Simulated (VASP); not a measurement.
# BaBrF: input slips in a band-gap run and what they do, part 2 of 2

Some runs for the gap of BaBrF get a fault in the input on purpose. Which of them show, and how? The starting structure is a measured crystal structure from the Crystallography Open Database. Cell and atoms stay as given unless a step says otherwise.

VASP 6.6.1.

Results so far: reference 4.627 eV.

## 5. Bands with one electron missing

Level of this step: LDA; plane waves and PAW (Ba_sv, Br, F) (VASP).

A slip made on purpose: one electron missing. Against step 2 the input has NELECT = 47 (also changed: NELM).

Contents of INCAR:

```
SYSTEM = BaBrF
PREC = Accurate
ENCUT = 460
EDIFF = 1E-06
NELM = 60
ISMEAR = 0
SIGMA = 0.03
LREAL = .FALSE.
ALGO = Normal
GGA = CA
NBANDS = 40
LORBIT = 11
LWAVE = .FALSE.
LCHARG = .FALSE.
KPAR = 4
NELECT = 47
```

Contents of POSCAR:

```
BaBrF
1.0
    4.5080000000      0.0000000000      0.0000000000
    0.0000000000      4.5080000000      0.0000000000
    0.0000000000      0.0000000000      7.4410000000
Ba Br F
2 2 2
Direct
    0.0000000000      0.5000000000      0.8089000000
    0.5000000000      0.0000000000      0.1911000000
    0.0000000000      0.5000000000      0.3503000000
    0.5000000000      0.0000000000      0.6497000000
    0.5000000000      0.5000000000      0.0000000000
    0.0000000000      0.0000000000      0.0000000000
```

Contents of KPOINTS:

```
Automatic mesh
0
Gamma
6 6 4
0 0 0
```

Contents of KPOINTS_OPT:

```
Line mode
8
Line-mode
Reciprocal
  0.00000000   0.00000000   0.00000000 GAMMA
  0.00000000   0.50000000   0.00000000 X

  0.00000000   0.50000000   0.00000000 X
  0.50000000   0.50000000   0.00000000 M

  0.50000000   0.50000000   0.00000000 M
  0.00000000   0.00000000   0.00000000 GAMMA

  0.00000000   0.00000000   0.00000000 GAMMA
  0.00000000   0.00000000   0.50000000 Z

  0.00000000   0.00000000   0.50000000 Z
  0.00000000   0.50000000   0.50000000 R

  0.00000000   0.50000000   0.50000000 R
  0.50000000   0.50000000   0.50000000 A

  0.50000000   0.50000000   0.50000000 A
  0.00000000   0.00000000   0.50000000 Z

  0.00000000   0.50000000   0.00000000 X
  0.00000000   0.50000000   0.50000000 R

  0.50000000   0.50000000   0.00000000 M
  0.50000000   0.50000000   0.50000000 A
```

The projector-augmented-wave data sets are Ba_sv, Br and F (LDA family, release 64).

Launch:

```sh
$ mpirun -np 4 vasp_std
```

Log:

```text
[... set-up lines as in an earlier step ...]
 entering main loop
       N       E                     dE             d eps       ncg     rms          rms(c)
DAV:   1     0.272662526240E+03    0.27266E+03   -0.19372E+04  2400   0.936E+02
DAV:   2    -0.160568043814E+02   -0.28872E+03   -0.27568E+03  3256   0.219E+02
DAV:   3    -0.338026132143E+02   -0.17746E+02   -0.17575E+02  3024   0.551E+01
DAV:   4    -0.342100260879E+02   -0.40741E+00   -0.40659E+00  3576   0.709E+00
DAV:   5    -0.342128798426E+02   -0.28538E-02   -0.28537E-02  3000   0.542E-01BRMIX: very serious problems
 the old and the new charge density differ
 old charge density:    48.00000 new   47.00000
BRMIX: very serious problems
 the old and the new charge density differ
 old charge density:    48.00000 new   47.00000
BRMIX: very serious problems
 the old and the new charge density differ
 old charge density:    48.00000 new   47.00000
BRMIX: very serious problems
 the old and the new charge density differ
 old charge density:    48.00000 new   47.00000
    0.924E+00
[...]
DAV:  15    -0.319404549126E+02    0.10514E-06   -0.23385E-06  2144   0.695E-03
   1 F= -.31940455E+02 E0= -.31938397E+02  d E =-.411652E-02
 Start KPOINTS_OPT (optional k-point list driver)
k-point batch [1-30\72]
       N       E                     dE             ncg
DAV:   1    -0.279177723686E+04   -0.23703E+05     2400
DAV:   2    -0.111814697117E+05   -0.83897E+04     3336
DAV:   3    -0.116706860870E+05   -0.48922E+03     3072
DAV:   4    -0.116807396573E+05   -0.10054E+02     3584
DAV:   5    -0.116807872232E+05   -0.47566E-01     3032
DAV:   6    -0.116807886389E+05   -0.14157E-02     3352
DAV:   7    -0.116807886686E+05   -0.29704E-04     2632
DAV:   8    -0.116807886702E+05   -0.15888E-05     2072
DAV:   9    -0.116807886703E+05   -0.11780E-06     1872
[...]
k-point batch [61-72\72]
       N       E                     dE             ncg
DAV:   1     0.176121233468E+05   -0.16019E+05      960
DAV:   2     0.142694941144E+05   -0.33426E+04     1408
DAV:   3     0.140817906407E+05   -0.18770E+03     1248
DAV:   4     0.140781555837E+05   -0.36351E+01     1432
DAV:   5     0.140781281810E+05   -0.27403E-01     1208
DAV:   6     0.140781271591E+05   -0.10219E-02     1384
DAV:   7     0.140781271478E+05   -0.11340E-04     1040
DAV:   8     0.140781271472E+05   -0.53393E-06      864
```

It took 91 s on 4 MPI ranks of AMD EPYC 7R43, shared host; peak memory 1.3 GiB; 6 min of CPU time.

From OUTCAR (step 5):

```text
  Total       -8.9781498     -8.9781498     -8.9798288      0.0000000      0.0000000      0.0000000
  in kB      -95.1257972    -95.1257972    -95.1435872      0.0000000      0.0000000      0.0000000
  external PRESSURE =     -95.1317272 kB  Pullay stress =       0.0000000 kB

 POSITION                                       TOTAL-FORCE (eV/Angst)
 -----------------------------------------------------------------------------------
      0.00000      2.25400      6.01902         0.000000      0.000000      0.595555
      2.25400      0.00000      1.42198        -0.000000     -0.000000     -0.595555
      0.00000      2.25400      2.60658         0.000000      0.000000      0.242265
      2.25400      0.00000      4.83442         0.000000     -0.000000     -0.242265
      2.25400      2.25400      0.00000         0.000000      0.000000     -0.000000
      0.00000      0.00000      0.00000         0.000000     -0.000000     -0.000000
 -----------------------------------------------------------------------------------
    total drift:                                0.000000     -0.000000     -0.000000

  FREE ENERGIE OF THE ION-ELECTRON SYSTEM (eV)
  ---------------------------------------------------
  free  energy   TOTEN  =       -31.9404549126 eV

  energy  without entropy=      -31.9363383944  energy(sigma->0) =      -31.93839665

[... 2 parts as in an earlier step ...]

[... 1 further part left out ...]
[key lines of the parts left out:]
E-fermi :  -0.6779
```

With one electron missing there is no gap to read, since by its occupations the run counts as a metal (its levels may still leave one).

## 6. Bands with no empty bands

A slip made on purpose: no empty bands. Against step 2 the input has NBANDS = 24 and no band path (also changed: NELM).

Edit INCAR of step 5 so:

```diff
@@ -10,3 +10,3 @@
 GGA = CA
-NBANDS = 40
+NBANDS = 24
 LORBIT = 11
@@ -15,2 +15 @@
 KPAR = 4
-NELECT = 47
```

POSCAR is that of step 5.

KPOINTS is that of step 5.

Launch:

```sh
$ mpirun -np 4 vasp_std
```

Log:

```text
[... set-up lines as in an earlier step ...]
 entering main loop
       N       E                     dE             d eps       ncg     rms          rms(c)
DAV:   1     0.383461111172E+03    0.38346E+03   -0.21469E+04  1440   0.162E+03
DAV:   2    -0.695522988531E+01   -0.39042E+03   -0.39042E+03  2232   0.333E+02
DAV:   3    -0.335452752130E+02   -0.26590E+02   -0.26590E+02  1576   0.990E+01
DAV:   4    -0.343082310486E+02   -0.76296E+00   -0.76296E+00  1984   0.147E+01
[...]
DAV:  12    -0.322859747525E+02    0.22455E-04   -0.43359E-04  1440   0.136E-01    0.229E-02
DAV:  13    -0.322859683040E+02    0.64485E-05   -0.77137E-05  1440   0.571E-02    0.417E-03
DAV:  14    -0.322859686651E+02   -0.36112E-06   -0.43988E-06  1208   0.119E-02
 -----------------------------------------------------------------------------
|                                                                             |
|           W    W    AA    RRRRR   N    N  II  N    N   GGGG   !!!           |
|           W    W   A  A   R    R  NN   N  II  NN   N  G    G  !!!           |
|           W    W  A    A  R    R  N N  N  II  N N  N  G       !!!           |
|           W WW W  AAAAAA  RRRRR   N  N N  II  N  N N  G  GGG   !            |
|           WW  WW  A    A  R   R   N   NN  II  N   NN  G    G                |
|           W    W  A    A  R    R  N    N  II  N    N   GGGG   !!!           |
|                                                                             |
|     Your highest band is occupied at some k-points! Unless you are          |
|     performing a calculation for an insulator or semiconductor, without     |
|     unoccupied bands, you have included TOO FEW BANDS!! Please increase     |
|     the parameter NBANDS in file INCAR to ensure that the highest band      |
|     is unoccupied at all k-points. It is always recommended to include      |
|     a few unoccupied bands to accelerate the convergence of                 |
|     molecular-dynamics runs (even for insulators or semiconductors),        |
|     since the presence of unoccupied bands improves wavefunction            |
|     prediction and helps to suppress 'band-crossings'.                      |
|                                                                             |
 -----------------------------------------------------------------------------

   1 F= -.32285969E+02 E0= -.32285969E+02  d E =-.529752E-16
```

Wall time 28 s (4 MPI ranks); peak memory 0.89 GiB; 1.8 min of CPU time.

OUTCAR, selected parts (step 6):

```text
  Total       -2.8846375     -2.8846375     -2.7769491      0.0000000     -0.0000000      0.0000000
  in kB      -30.5634733    -30.5634733    -29.4224868      0.0000000     -0.0000000      0.0000000
  external PRESSURE =     -30.1831445 kB  Pullay stress =       0.0000000 kB

 POSITION                                       TOTAL-FORCE (eV/Angst)
 -----------------------------------------------------------------------------------
      0.00000      2.25400      6.01902        -0.000000     -0.000000      0.088141
      2.25400      0.00000      1.42198        -0.000000      0.000000     -0.088141
      0.00000      2.25400      2.60658        -0.000000      0.000000     -0.021630
      2.25400      0.00000      4.83442         0.000000      0.000000      0.021630
      2.25400      2.25400      0.00000        -0.000000     -0.000000      0.000000
      0.00000      0.00000      0.00000        -0.000000      0.000000      0.000000
 -----------------------------------------------------------------------------------
    total drift:                                0.000000     -0.000000     -0.000000

  FREE ENERGIE OF THE ION-ELECTRON SYSTEM (eV)
  ---------------------------------------------------
  free  energy   TOTEN  =       -32.2859686651 eV

  energy  without entropy=      -32.2859686651  energy(sigma->0) =      -32.28596867

[... 1 part as in an earlier step ...]

[... 2 further parts left out ...]
[key lines of the parts left out:]
E-fermi :   0.2184
```

The run converges, yet it holds no empty band, so no gap can be read from it.

## 7. Comparison

| run | ended | gap (eV) | core minutes |
| --- | --- | --- | --- |
| reference | converged | 4.627 | 9.33 |
| a hybrid's name typed into the meta-GGA tag | stopped by VASP | - | 0.253 |
| too few electronic steps | not converged | - | 2.53 |
| one electron missing | converged | none | 6.07 |
| no empty bands | converged | - | 1.87 |

Core minutes are wall time times ranks of the run shown, on a shared host.

## 8. Summary of results

```
reference gap                                        : 4.627 eV
gap with one electron missing                        : none to read from the occupations
run with a hybrid's name typed into the meta-GGA tag : stopped by VASP
run with too few electronic steps                    : not converged
run with no empty bands                              : converged
```

VASP stopped by itself in the run with a hybrid's name typed into the meta-GGA tag. The run with too few electronic steps didn't converge. The run without empty bands converged, and still can't show a gap. Finished, but with signs in the output that stand out against the reference: one electron missing, with no gap to read, since by its occupations the run counts as a metal (its levels may still leave one) (signs: a warning on the charge density, a stress of up to 9.5 GPa and forces of up to 0.60 eV/Å). Further runs on this material are not shown.

[Lines on the potential files, build, host, timing and source positions are cut from VASP's logs without a mark.]

[Logs are printed without paths, hosts, clocks, repeated set-up lines and the standing remarks that a program may print on its own settings, such as how far it seeks lower states.]

[Hosts, paths, dates, database ids (printed as entryN), source tags and the programs' standing remarks are cut or masked in the printed files.]
